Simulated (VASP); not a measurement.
# LiInPt (P-6m2) in VASP: settings compared

Aim: see how the results for LiInPt move with the level of theory and the settings. Levels: LDA, BLYP+D3(BJ). Tasks: single point.

All numbers are computed with VASP 6.6.1; they aren't measurements. Logs are shortened: lines on timing, memory, paths and dates and some standing lists are left out, and cuts for length are marked.

### 1 The cell of the first run

The structure is hexagonal, space group P-6m2 (No. 187). Conventional cell: a = 4.326 Å, b = 4.326 Å, c = 2.823 Å, α = 90.00°, β = 90.00°, γ = 120.00°. Within 3.3 Å of Li (site symmetry -6m2) lie 3 Pt at 2.50 Å and 2 Li at 2.82 Å and 6 In at 2.87 Å. Within 3.7 Å of In (site symmetry -6m2) lie 2 In at 2.82 Å and 6 Pt at 2.87 Å and 6 Li at 2.87 Å. Pt (site symmetry -6m2) has 3 Li at 2.50 Å and 2 Pt at 2.82 Å and 6 In at 2.87 Å within 3.3 Å.

### 2 Single point, LDA

INCAR

```
ALGO = Normal ; EDIFF = 1E-7
ENCUT = 520 ; ISIF = 2
ISMEAR = -1 ; LASPH = True
LCHARG = False ; LREAL = False
LWAVE = False ; NBANDS = 20
NELM = 100 ; PREC = Accurate
SIGMA = 0.1
```

KPOINTS

```
k-points
0
Gamma
  8 8 11
```

POSCAR

```
LiInPt
1.0
    4.3256470847      0.0000000000      0.0000000000
   -2.1628235424      3.7461202632      0.0000000000
    0.0000000000      0.0000000000      2.8231779735
Li In Pt
1 1 1
Direct
    0.0000000000      0.0000000000      0.0000000000
    0.3333333333      0.6666666667      0.5000000000
    0.6666666667      0.3333333333      0.0000000000
```

Potentials or basis: VASP PAW LDA potentials, release 64 (Li_sv, In_d, Pt).

Started as:

```bash
$ cat potpaw_LDA.64/Li_sv/POTCAR potpaw_LDA.64/In_d/POTCAR potpaw_LDA.64/Pt/POTCAR > POTCAR
$ mpirun -np 1 vasp_std > vasp.out
```

OUTCAR:

```text
EDIFF = 1E-7
   ENCUT = 520
   ISIF = 2
   ISMEAR = -1
   LASPH = True
   LREAL = False
   NELM = 100
   PREC = Accurate

 ion  position               nearest neighbor table
   1  0.000  0.000  0.000-   3 2.50   3 2.50   3 2.50   2 2.87   2 2.87   2 2.87   2 2.87   2 2.87
                             2 2.87
   2  0.333  0.667  0.500-   3 2.87   3 2.87   1 2.87   1 2.87   3 2.87   3 2.87   1 2.87   1 2.87
                             1 2.87   1 2.87   3 2.87   3 2.87
   3  0.667  0.333  0.000-   1 2.50   1 2.50   1 2.50   2 2.87   2 2.87   2 2.87   2 2.87   2 2.87
                             2 2.87

  LATTYP: Found a hexagonal cell.
 ALAT       =     4.3256470847
 C/A-ratio  =     0.6526602652

  Lattice vectors:

 A1 = (   4.3256470847,   0.0000000000,   0.0000000000)
 A2 = (  -2.1628235424,   3.7461202632,   0.0000000000)
 A3 = (   0.0000000000,   0.0000000000,   2.8231779735)

Analysis of symmetry for initial positions (statically):
=====================================================================
 Subroutine PRICEL returns:
 Original cell was already a primitive cell.

 Routine SETGRP: Setting up the symmetry group for a
 hexagonal supercell.

 Subroutine GETGRP returns: Found 12 space group operations
 (whereof 12 operations were pure point group operations)
 out of a pool of 24 trial point group operations.

The static configuration has the point symmetry D_3h.

Analysis of symmetry for dynamics (positions and initial velocities):
=====================================================================
 Subroutine PRICEL returns:
 Original cell was already a primitive cell.

 Routine SETGRP: Setting up the symmetry group for a
 hexagonal supercell.

 Subroutine GETGRP returns: Found 12 space group operations
 (whereof 12 operations were pure point group operations)
 out of a pool of 24 trial point group operations.

The dynamic configuration has the point symmetry D_3h.

 Subroutine INISYM returns: Found 12 space group operations
 (whereof 12 operations are pure point group operations),
 and found     1 'primitive' translations

----------------------------------------------------------------------------------------

                                     Primitive cell

  volume of cell :      45.7479

  direct lattice vectors                    reciprocal lattice vectors
     4.325647085  0.000000000  0.000000000     0.231179285  0.133471422  0.000000000
    -2.162823542  3.746120263  0.000000000     0.000000000  0.266942845  0.000000000
     0.000000000  0.000000000  2.823177973     0.000000000  0.000000000  0.354210754

  length of vectors
     4.325647085  4.325647085  2.823177973     0.266942845  0.266942845  0.354210754

  position of ions in fractional coordinates (direct lattice)
     0.000000000  0.000000000  0.000000000
     0.333333333  0.666666667  0.500000000
     0.666666667  0.333333333  0.000000000

  ion indices of the primitive-cell ions
   primitive index   ion index
                 1           1
                 2           2
                 3           3

----------------------------------------------------------------------------------------

 KPOINTS: k-points

Automatic generation of k-mesh.
 Grid dimensions read from file:
 generate k-points for:    8    8   11

 Generating k-lattice:

  Cartesian coordinates                     Fractional coordinates (reciprocal lattice)
     0.028897411  0.016683928  0.000000000     0.125000000 -0.000000000  0.000000000
     0.000000000  0.033367856  0.000000000     0.000000000  0.125000000  0.000000000
     0.000000000  0.000000000  0.032200978     0.000000000  0.000000000  0.090909091

  Length of vectors
     0.033367856  0.033367856  0.032200978

  Shift w.r.t. Gamma in fractional coordinates (k-lattice)
     0.000000000  0.000000000  0.000000000

 Subroutine IBZKPT returns following result:
 ===========================================

 Found     60 irreducible k-points:

 Following reciprocal coordinates:
            Coordinates               Weight
  0.000000  0.000000  0.000000      1.000000
  0.125000 -0.000000  0.000000      6.000000
  0.250000 -0.000000  0.000000      6.000000
  0.375000 -0.000000  0.000000      6.000000
  0.500000 -0.000000  0.000000      3.000000
  0.125000  0.125000  0.000000      6.000000
[... 16 lines left out ...]
  0.250000 -0.000000  0.181818     12.000000
  0.375000 -0.000000  0.181818     12.000000
 [... further k-points ...]
   k-points           NKPTS =     60   k-points in BZ     NKDIM =     60   number of bands    NBANDS=     20
   number of dos      NEDOS =    301   number of ions     NIONS =      3
   total plane-waves  NPLWV =  24576
   dimension x,y,z NGX =    32 NGY =   32 NGZ =   24
   dimension x,y,z NGXF=    64 NGYF=   64 NGZF=   48
   ions per type =               1   1   1
   NGX,Y,Z   is equivalent  to a cutoff of  12.30, 12.30, 14.13 a.u.
   NGXF,Y,Z  is equivalent  to a cutoff of  24.60, 24.60, 28.27 a.u.
 SYSTEM =  unknown system
   PREC   = accura    normal or accurate (medium, high low for compatibility)
   ISTART =      0    job   : 0-new  1-cont  2-samecut
   ICHARG =      2    charge: 1-file 2-atom 10-const
   ISPIN  =      1    spin polarized calculation?
   LNONCOLLINEAR =      F non collinear calculations
   LSORBIT =      F    spin-orbit coupling
   LASPH  =      T    aspherical Exc in radial PAW
   ENCUT  =  520.0 eV  38.22 Ry    6.18 a.u.   8.04  8.04  5.25*2*pi/ulx,y,z
   NELM   =    100;   NELMIN=  2; NELMDL= -5     # of ELM steps
   EDIFF  = 0.1E-06   stopping-criterion for ELM
   LREAL  =      F    real-space projection
   EDIFFG = 0.1E-05   stopping-criterion for IOM
   NSW    =      0    number of steps for IOM
   IBRION =     -1    ionic relax: 0-MD 1-quasi-New 2-CG
   NFREE  =      0    steps in history (QN), initial steepest desc. (CG)
   ISIF   =      2    stress and relaxation
   ISYM   =      2    0-nonsym 1-usesym 2-fastsym
   POTIM  = 0.5000    time-step for ionic-motion
   TEBEG  =    0.0;   TEEND  =   0.0 temperature during run
   PSTRESS=    0.0 pullay stress
   NELECT =      26.0000    total number of electrons
   NUPDOWN=      -1.0000    fix difference up-down
   EMIN   =  10.00;   EMAX   =-10.00  energy-range for DOS
   EFERMI =   0.00;   METHOD = LEGACY
   ISMEAR =    -1;   SIGMA  =   0.10  broadening in eV -4-tet -1-fermi 0-gaus
   EFERMI_NEDOS =   21; number of points for ismear=-14 and -15
   IALGO  =     38    algorithm
   IMIX   =      4    mixing-type and parameters
     AMIX     =   0.40;   BMIX     =  1.00
     AMIX_MAG =   1.60;   BMIX_MAG =  1.00
  volume/ion in A,a.u.               =      15.25       102.91
  Fermi-wavevector in a.u.,A,eV,Ry     =   1.356050  2.562562 25.019355  1.838871
  Thomas-Fermi vector in A             =   2.483086
   LORBIT       =      0    0 simple, 1 ext, 2 COOP (PROOUT), +10 PAW based schemes
   GGA     = CA    functional components
   LHFCALC =     F    Hartree Fock is set to
   AEXX    =    0.0000 exact exchange contribution
   IVDW    =     0    specifies the selected vdW correction
   LEPSILON=     F    determine dielectric tensor
   LRPA    =     F    only Hartree local field effects (RPA)
 non-spin polarized calculation
  energy-cutoff  :      520.00
  volume of cell :       45.75
 maximum number of plane-waves:      1244
   NGX = 17   NGY = 17   NGZ = 11

 number of electron      26.0000008 magnetization

 Free energy of the ion-electron system (eV)
  ---------------------------------------------------
  ext. energy  EPLUGINS =         0.00000000
  ---------------------------------------------------
  free energy    TOTEN  =       -14.48687753 eV

  energy without entropy =      -14.46344485  energy(sigma->0) =      -14.47516119

 E-fermi :   8.8794     XC(G=0): -11.7806

 val. band max:        8.8564684358   @ k =   0.2500   0.1250   0.4545
 cond. band min:       8.9606235776   @ k =   0.1250   0.1250   0.1818
 fundamental gap:      0.1041551418
 Fermi energy:         8.8793686149

 k-point     1 :       0.0000    0.0000    0.0000
  band No.  band energies     occupation
      1     -35.9674      2.00000
      2      -6.3524      2.00000
      3      -5.7105      2.00000
      4      -5.7105      2.00000
      5      -5.4736      2.00000
      6      -5.4736      2.00000
[... 12 lines left out ...]
     19      17.2584      0.00000
     20      24.5511      0.00000

 k-point     2 :       0.1250   -0.0000    0.0000
  band No.  band energies     occupation
      1     -35.9673      2.00000
      2      -6.3501      2.00000
      3      -5.7165      2.00000
      4      -5.7051      2.00000
      5      -5.4745      2.00000
      6      -5.4738      2.00000
[... 12 lines left out ...]
     19      17.5469      0.00000
     20      24.2440      0.00000

 k-point     3 :       0.2500   -0.0000    0.0000
  band No.  band energies     occupation
      1     -35.9669      2.00000
      2      -6.3443      2.00000
      3      -5.7306      2.00000
      4      -5.6921      2.00000
      5      -5.4765      2.00000
      6      -5.4740      2.00000
[... 12 lines left out ...]
     19      18.8009      0.00000
     20      23.6513      0.00000

 k-point     4 :       0.3750   -0.0000    0.0000
  band No.  band energies     occupation
      1     -35.9666      2.00000
      2      -6.3387      2.00000
      3      -5.7442      2.00000
      4      -5.6790      2.00000
      5      -5.4786      2.00000
      6      -5.4744      2.00000
[... 12 lines left out ...]
     19      21.1824      0.00000
     20      22.4720      0.00000

 k-point     5 :       0.5000   -0.0000    0.0000
  band No.  band energies     occupation
      1     -35.9664      2.00000
      2      -6.3364      2.00000
      3      -5.7496      2.00000
      4      -5.6736      2.00000
      5      -5.4794      2.00000
      6      -5.4745      2.00000
[... 12 lines left out ...]
     19      20.7845      0.00000
     20      21.2938      0.00000

 k-point     6 :       0.1250    0.1250    0.0000
  band No.  band energies     occupation
      1     -35.9670      2.00000
      2      -6.3460      2.00000
      3      -5.7250      2.00000
      4      -5.6975      2.00000
      5      -5.4766      2.00000
      6      -5.4733      2.00000
[... 12 lines left out ...]
     19      18.1008      0.00000
     20      23.7672      0.00000

 k-point     7 :       0.2500    0.1250    0.0000
  band No.  band energies     occupation
      1     -35.9667      2.00000
      2      -6.3403      2.00000
      3      -5.7352      2.00000
      4      -5.6882      2.00000
      5      -5.4797      2.00000
      6      -5.4725      2.00000
[... 12 lines left out ...]
     19      20.3844      0.00000
     20      22.7485      0.00000
[... 277 lines left out ...]
 k-point    20 :       0.3750    0.2500    0.0909
  band No.  band energies     occupation
      1     -35.9649      2.00000
      2      -6.2485      2.00000
      3      -5.7180      2.00000
      4      -5.6919      2.00000
      5      -5.5276      2.00000
      6      -5.5173      2.00000
[... 12 lines left out ...]
     19      20.9625      0.00000
     20      21.3388      0.00000

 k-point    21 :       0.0000    0.0000    0.1818
  band No.  band energies     occupation
      1     -35.9621      2.00000
      2      -6.0390      2.00000
      3      -5.6995      2.00000
      4      -5.6995      2.00000
      5      -5.6355      2.00000
      6      -5.6355      2.00000
[... 12 lines left out ...]
     19      17.0866      0.00000
     20      22.9685      0.00000

 k-point    22 :       0.1250   -0.0000    0.1818
  band No.  band energies     occupation
      1     -35.9620      2.00000
      2      -6.0361      2.00000
      3      -5.7014      2.00000
      4      -5.6931      2.00000
      5      -5.6377      2.00000
      6      -5.6353      2.00000
[... 12 lines left out ...]
     19      17.5639      0.00000
     20      22.0182      0.00000

 k-point    23 :       0.2500   -0.0000    0.1818
  band No.  band energies     occupation
      1     -35.9617      2.00000
      2      -6.0293      2.00000
      3      -5.7073      2.00000
      4      -5.6775      2.00000
      5      -5.6414      2.00000
      6      -5.6349      2.00000
[... 12 lines left out ...]
     19      18.7958      0.00000
     20      21.4151      0.00000

 k-point    24 :       0.3750   -0.0000    0.1818
  band No.  band energies     occupation
      1     -35.9614      2.00000
      2      -6.0228      2.00000
      3      -5.7146      2.00000
      4      -5.6615      2.00000
      5      -5.6432      2.00000
      6      -5.6349      2.00000
[... 12 lines left out ...]
     19      19.1441      0.00000
     20      21.5455      0.00000

 [... further k-points ...]
[... 5 lines left out ...]
  --------------------------------------------------------------------------------------
  -------------------------------------------------------------------------------------
  Total        0.0858359      0.0858359      0.1156028     -0.0000000      0.0000000      0.0000000
  in kB        3.0061340      3.0061340      4.0486274     -0.0000000      0.0000000      0.0000000
  external PRESSURE =       3.3536318 kB  Pullay stress =       0.0000000 kB

 VOLUME and BASIS-vectors are now :
 -----------------------------------------------------------------------------
  energy-cutoff  :      520.00
  volume of cell :       45.75
      direct lattice vectors                 reciprocal lattice vectors
     4.325647085  0.000000000  0.000000000     0.231179285  0.133471422  0.000000000
    -2.162823542  3.746120263  0.000000000     0.000000000  0.266942845  0.000000000
     0.000000000  0.000000000  2.823177973     0.000000000  0.000000000  0.354210754

 POSITION                                       TOTAL-FORCE (eV/Angst)
 -----------------------------------------------------------------------------------
      0.00000      0.00000      0.00000        -0.000000      0.000000      0.000000
     -0.00000      2.49741      1.41159        -0.000000      0.000000      0.000000
      2.16282      1.24871      0.00000         0.000000     -0.000000      0.000000
 -----------------------------------------------------------------------------------
    total drift:                               -0.000000      0.000000     -0.000000

  FREE ENERGIE OF THE ION-ELECTRON SYSTEM (eV)
  ---------------------------------------------------
  free  energy   TOTEN  =       -14.4868775280 eV

  energy  without entropy=      -14.4634448534  energy(sigma->0) =      -14.47516119
```

Wall time 43 s (1 thread of Oxide Virtual Turin-like, shared host); peak memory 0.16 GiB.

What came out:

```
Free energy            : -14.4869 eV
Band gap on the k mesh : zero (band 13 reaches 12.29 eV, above the bottom of band 14 at 7.14 eV)
```

Levels at points of the mesh, in eV from the Fermi level:
```tsv
k point	band 11	band 12	band 13	band 14	band 15	band 16
(0.00, 0.00, 0.00)	-1.72	-1.72	2.21	2.21	3.38	4.77
(0.50, 0.00, 0.00)	-3.02	-1.90	-1.71	-1.60	3.86	10.35
```

Caveat: the cutoff is under 1.25 times the usual one of these potentials, so pressure, stress and relaxed cells hold a basis-set (Pulay) error; spin-orbit coupling is left out, which moves the levels of the heavy elements.

### 3 Single point, BLYP+D3(BJ)

This run uses another cell than the first one, of 15.53 Å³/atom, 1.018 times its volume.

INCAR

```
PREC = Accurate
ENCUT = 520
EDIFF = 1E-6
ISMEAR = -1
SIGMA = 0.1
LREAL = False
LASPH = True
NELM = 80
ALGO = Normal
ISIF = 2
LWAVE = False
LCHARG = False
GGA = B5
ALDAX = 1.0
AGGAX = 1.0
AGGAC = 1.0
ALDAC = 0.0
IVDW = 12
VDW_S6 = 1.0
VDW_S8 = 2.6996
VDW_A1 = 0.4298
VDW_A2 = 4.2359
NBANDS = 20
```

KPOINTS

```
Automatic mesh
0
Gamma
  8 8 11
```

POSCAR

```
LiInPt
1.0
    4.3286173570      0.0000000000      0.0000000000
   -2.1643086785      3.7486925944      0.0000000000
    0.0000000000      0.0000000000      2.8713424442
Li In Pt
1 1 1
Direct
    0.0000000000      0.0000000000      0.0000000000
    0.3333333333      0.6666666667      0.5000000000
    0.6666666667      0.3333333333      0.0000000000
```

Potentials or basis: VASP PAW PBE potentials, release 64 (Li_sv, In_d, Pt).

Started as:

```bash
$ cat potpaw_PBE.64/Li_sv/POTCAR potpaw_PBE.64/In_d/POTCAR potpaw_PBE.64/Pt/POTCAR > POTCAR
$ mpirun -np 1 vasp_std > vasp.out
```

It took 44 s on 1 thread of Oxide Virtual Turin-like, shared host; peak memory 0.18 GiB.

The run converged. Its results:

```
Free energy                : -13.3095 eV
Band gap on the k mesh     : zero (band 13 reaches 12.71 eV, above the bottom of band 14 at 7.55 eV)
Dispersion energy per atom : -1.128 eV
```

Levels at points of the mesh, in eV from the Fermi level:
```csv
k point,band 11,band 12,band 13,band 14,band 15,band 16
"(0.00, 0.00, 0.00)",-1.85,-1.85,2.31,2.31,3.34,4.86
"(0.50, 0.00, 0.00)",-3.01,-2.04,-1.84,-1.43,3.88,10.51
```

Caveat: the cutoff is under 1.25 times the usual one of these potentials, so pressure, stress and relaxed cells hold a basis-set (Pulay) error; the PAW data sets were made with another functional, which shifts forces and pressure a little; spin-orbit coupling is left out, which moves the levels of the heavy elements; pairwise dispersion overbinds metals, which lowers pressure and volume.
